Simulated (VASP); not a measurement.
**MgBr2: NMR shieldings**

What are the shielding tensors of MgBr2? The cell is of the CdI2 type, one of the forms listed for this formula. The start is a cell from a database of measured crystal structures.

Calculated with VASP 6.6.1; LDA; plane waves and PAW (Br, Mg), in the first sound run; inputs show where later runs differ.

The database entry behind the starting cell has ideal inner coordinates that were not refined, so it need not match the best structure at ambient conditions.

## Step 1: The starting structure

The structure is trigonal, space group P-3m1 (No. 164). The conventional cell has a = 3.810 Å, b = 3.810 Å, c = 6.260 Å, α = 90.00°, β = 90.00°, γ = 120.00°. Br has 3 Mg at 2.70 Å nearest. Mg has 6 Br at 2.70 Å nearest. Farther neighbours and most contacts between anions are not listed.

## Step 2: Ground state

A ground-state run shows first whether the cell has a gap, which the response steps need; its size sets how fine their mesh has to be.

File INCAR:

```
SYSTEM = MgBr2
PREC = Accurate
ENCUT = 400
EDIFF = 1E-07
NELM = 100
ISMEAR = 0
SIGMA = 0.01
LREAL = .FALSE.
ALGO = Normal
GGA = CA
NBANDS = 14
LORBIT = 11
LWAVE = .FALSE.
LCHARG = .FALSE.
KPAR = 2
```

File POSCAR:

```
MgBr2
1.0
    3.8100000000      0.0000000000      0.0000000000
   -1.9050000000      3.2995567884      0.0000000000
    0.0000000000      0.0000000000      6.2600000000
Br Mg
2 1
Direct
    0.6666666667      0.3333333333      0.7500000000
    0.3333333333      0.6666666667      0.2500000000
    0.0000000000      0.0000000000      0.0000000000
```

File KPOINTS:

```
Automatic mesh
0
Gamma
6 6 3
0 0 0
```

Potentials, in the order of the species: Br and Mg (PBE family, release 64).

Started as:

```sh
$ mpirun -np 2 vasp_std
```

Log:

```text
[banner, memory and clock lines left out]
running    2 mpi-ranks, on    1 nodes
 distrk:  each k-point on    1 cores,    2 groups
 distr:  one band on    1 cores,    1 groups

 POSCAR found type information on POSCAR BrMg
 POSCAR found :  2 types and       3 ions
|                                                                             |
|               ----> ADVICE to this user running VASP <----                  |
|                                                                             |
|     You enforced a specific xc type in the INCAR file but a different       |
|     [... a line on the potential file left out ...]
|     I HOPE YOU KNOW WHAT YOU ARE DOING!                                     |
|                                                                             |

 LDA part: xc-table for (Slater(with rela. corr.)+CA(PZ))
 , standard interpolation
 POSCAR, INCAR and KPOINTS ok, starting setup
 FFT: planning ... GRIDC
 FFT: planning ... GRID_SOFT
 FFT: planning ... GRID
 WAVECAR not read
 entering main loop
       N       E                     dE             d eps       ncg     rms          rms(c)
DAV:   1     0.780426434285E+02    0.78043E+02   -0.56256E+03   476   0.760E+02
DAV:   2    -0.452894559882E+01   -0.82572E+02   -0.75762E+02   678   0.148E+02
DAV:   3    -0.107981907992E+02   -0.62692E+01   -0.62439E+01   620   0.476E+01
DAV:   4    -0.108552057195E+02   -0.57015E-01   -0.57008E-01   548   0.551E+00
DAV:   5    -0.108557155671E+02   -0.50985E-03   -0.50983E-03   644   0.525E-01    0.420E+00
DAV:   6    -0.106512214297E+02    0.20449E+00   -0.21602E-01   524   0.254E+00    0.249E+00
DAV:   7    -0.106142793291E+02    0.36942E-01   -0.99563E-02   554   0.169E+00    0.830E-01
DAV:   8    -0.106114494309E+02    0.28299E-02   -0.69242E-03   554   0.509E-01    0.582E-02
DAV:   9    -0.106113834341E+02    0.65997E-04   -0.37950E-04   602   0.149E-01    0.593E-02
DAV:  10    -0.106113790561E+02    0.43780E-05   -0.29133E-05   566   0.346E-02    0.269E-02
DAV:  11    -0.106113781459E+02    0.91017E-06   -0.47813E-06   584   0.137E-02    0.567E-03
DAV:  12    -0.106113778719E+02    0.27405E-06   -0.11032E-06   566   0.656E-03    0.345E-03
DAV:  13    -0.106113778711E+02    0.81980E-09   -0.43232E-08   388   0.133E-03
   1 F= -.10611378E+02 E0= -.10611378E+02  d E =-.843117E-57
```

Run time: 6.6 s. Hardware: 2 MPI ranks of Intel Xeon 6975P-C (Granite Rapids), shared host; peak memory 0.28 GiB; 9.5 s of CPU time.

Lines that name or quote the potential files are left out of all logs, and their timing lines are given in words.

From OUTCAR (step 2):

```text
ion  position               nearest neighbor table
   1  0.667  0.333  0.750-   3 2.70   3 2.70   3 2.70
   2  0.333  0.667  0.250-   3 2.70   3 2.70   3 2.70
   3  0.000  0.000  0.000-   1 2.70   2 2.70   2 2.70   1 2.70   1 2.70   2 2.70

  LATTYP: Found a hexagonal cell.
 ALAT       =     3.8100000000
 C/A-ratio  =     1.6430446194

 Subroutine GETGRP returns: Found 12 space group operations
 (whereof 12 operations were pure point group operations)

The static configuration has the point symmetry D_3d.

 Found     17 irreducible k-points:

   k-points           NKPTS =     17   k-points in BZ     NKDIM =     17   number of bands    NBANDS=     14

   dimension x,y,z NGX =    28 NGY =   28 NGZ =   42
   dimension x,y,z NGXF=    56 NGYF=   56 NGZF=   84

   ENCUT  =  400.0 eV  29.40 Ry    5.42 a.u.   6.21  6.21 10.21*2*pi/ulx,y,z

   NELECT =      16.0000    total number of electrons

 k-points in reciprocal lattice and weights: Automatic mesh
   0.00000000  0.00000000  0.00000000       0.009
   0.16666667  0.00000000  0.00000000       0.056
   0.33333333  0.00000000  0.00000000       0.056
   0.50000000  0.00000000  0.00000000       0.028
   0.16666667  0.16666667  0.00000000       0.056
   0.33333333  0.16666667  0.00000000       0.111
   0.33333333  0.33333333  0.00000000       0.019
   0.00000000  0.00000000  0.33333333       0.019
   0.16666667  0.00000000  0.33333333       0.056
[...]
-0.16666667  0.50000000  0.33333333       0.111
   0.33333333  0.33333333  0.33333333       0.037

 average (electrostatic) potential at core
       1 -63.6372       2 -63.6372       3 -39.3569

 E-fermi :   0.2412

 k-point     1 :       0.0000    0.0000    0.0000
  band No.  band energies     occupation
    ...
      4      -0.3162      2.00000
      5      -0.3162      2.00000
      6       0.0763      2.00000
      7       0.0763      2.00000
      8       0.1309      2.00000
      9       4.0802      0.00000
     10       5.8923      0.00000
     11       8.9666      0.00000
     12       8.9666      0.00000
     13       9.5298      0.00000
    ...

 k-point     2 :       0.1667    0.0000    0.0000
  band No.  band energies     occupation
    ...
      4      -1.2399      2.00000
      5      -0.8033      2.00000
      6      -0.5769      2.00000
      7       0.0001      2.00000
      8       0.0236      2.00000
      9       5.1462      0.00000
     10       6.7828      0.00000
     11       7.8586      0.00000
     12       9.0512      0.00000
     13       9.2747      0.00000
    ...

 k-point     3 :       0.3333    0.0000    0.0000
  band No.  band energies     occupation
    ...
      4      -2.4187      2.00000
      5      -1.8536      2.00000
      6      -0.9789      2.00000
      7      -0.3599      2.00000
      8      -0.2085      2.00000
      9       5.7337      0.00000
     10       6.5037      0.00000
     11       7.3018      0.00000
     12       9.1024      0.00000
     13       9.1374      0.00000
    ...

  Total       -1.1203271     -1.1203271     -1.6339816      0.0000000      0.0000000      0.0000000
  in kB      -22.8086995    -22.8086995    -33.2661721      0.0000000      0.0000000      0.0000000
  external PRESSURE =     -26.2945237 kB  Pullay stress =       0.0000000 kB

  energy-cutoff  :      400.00
  volume of cell :       78.70
      direct lattice vectors                 reciprocal lattice vectors
     3.810000000  0.000000000  0.000000000     0.262467192  0.151535504  0.000000000
    -1.905000000  3.299556788  0.000000000     0.000000000  0.303071007  0.000000000
     0.000000000  0.000000000  6.260000000     0.000000000  0.000000000  0.159744409

 POSITION                                       TOTAL-FORCE (eV/Angst)
 -----------------------------------------------------------------------------------
      1.90500      1.09985      4.69500        -0.000000      0.000000      0.483468
     -0.00000      2.19970      1.56500         0.000000     -0.000000     -0.483468
      0.00000      0.00000      0.00000         0.000000      0.000000      0.000000
 -----------------------------------------------------------------------------------
    total drift:                                0.000000     -0.000000     -0.000000

  FREE ENERGIE OF THE ION-ELECTRON SYSTEM (eV)
  ---------------------------------------------------
  free  energy   TOTEN  =       -10.6113778711 eV

  energy  without entropy=      -10.6113778711  energy(sigma->0) =      -10.61137787

 total charge
# of ion       s       p       d       tot
------------------------------------------
    1        1.602   3.242   0.012   4.856
    2        1.602   3.242   0.012   4.856
    3        0.136   0.119   0.035   0.291
--------------------------------------------------
tot          3.341   6.603   0.059  10.003

[... 3 further parts left out ...]
```

The gap is read on the k-mesh alone, so it is an upper bound where the band edges lie off the mesh. The PAW data sets were made with PBE, though LDA sets exist; this is a small mismatch.

A gap read on the k-mesh alone can miss the band edges.

This step gave:

```
free energy (TOTEN)            : -10.61 eV
Fermi energy                   : 0.2412 eV
pressure                       : -2.629 GPa
gap on the k-mesh              : 3.949 eV
least direct gap on the k-mesh : 3.949 eV
```

The cell has a gap of 3.95 eV on this mesh and a pressure of -2.6 GPa, which holds the misfit of the given cell and coordinates with this functional, and any error of cutoff, mesh and data sets. Spin-orbit coupling is left out, which can shift or reorder these edges. Forces of up to 0.48 eV/Å remain in these settings, with PBE data sets under LDA.

(Part 1 of 3 ends here.)

[Lines on the potential files, build, host, timing and source positions are cut from VASP's logs without a mark.]

[Logs are printed without paths, hosts, clocks, repeated set-up lines and the standing remarks that a program may print on its own settings, such as how far it seeks lower states.]

[Hosts, paths, dates, database ids (printed as entryN), source tags and the programs' standing remarks are cut or masked in the printed files.]
